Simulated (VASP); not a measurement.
**ZrSnTe: equation of state with PBEsol**

Crystal: ZrSnTe.

```
CELL_PARAMETERS angstrom
4.09708 0.00000 0.00000
0.00000 4.09708 0.00000
0.00000 0.00000 8.78584
ATOMIC_POSITIONS crystal
Te 0.00000 0.50000 0.38059
Te 0.50000 0.00000 0.61941
Sn 0.50000 0.50000 0.00000
Sn 0.00000 0.00000 0.00000
Zr 0.00000 0.50000 0.73643
Zr 0.50000 0.00000 0.26357
```

The cell comes from a database or a generator and needn't be the stable form of this composition.

| Item | Value |
| --- | --- |
| Program | VASP 6.6.1 |
| Task | equation of state |
| Functional | PBEsol |
| Potentials or basis | VASP PAW PBE potentials, release 64 (Te, Sn_d, Zr_sv) |
| Cutoff | 520 eV |
| k mesh | 7 × 7 × 3 |
| Occupations | fermi-dirac, width 0.05 eV |
| Spin | no spin polarisation |
| Ladder | free |
| Further INCAR settings | ALGO = Normal; EDIFF = 1e-07; NBANDS = 41 |

```
Equilibrium volume                        : 23.69 Å³/atom
Bulk modulus at fixed shape and positions : 93 GPa
Pressure derivative of the bulk modulus   : 4.6
```

Energy against volume, from the lowest point:
```tsv
volume (Å³/atom)	energy (meV/atom)
23.105	4.36
23.597	0.00
24.088	1.74
24.580	8.91
25.072	20.91
25.563	37.24
26.055	57.39
```


Caveat: the cell was scaled at fixed shape and fractional positions, which overstates the stiffness of a crystal with free parameters, most of all of layers and chains; the PAW data sets were made with another functional, which shifts forces and pressure a little. The run has no spin-orbit coupling, so splittings on Te are missing.

Cost: the PBEsol equation of state behind this (6 atoms in its input) needed 7.3 min of wall time on 2 MPI ranks of Intel Xeon Platinum 8488C (Sapphire Rapids). Launch command: `mpirun -np 2 vasp_std > vasp.out`. The host was shared with other jobs, which can slow a run.
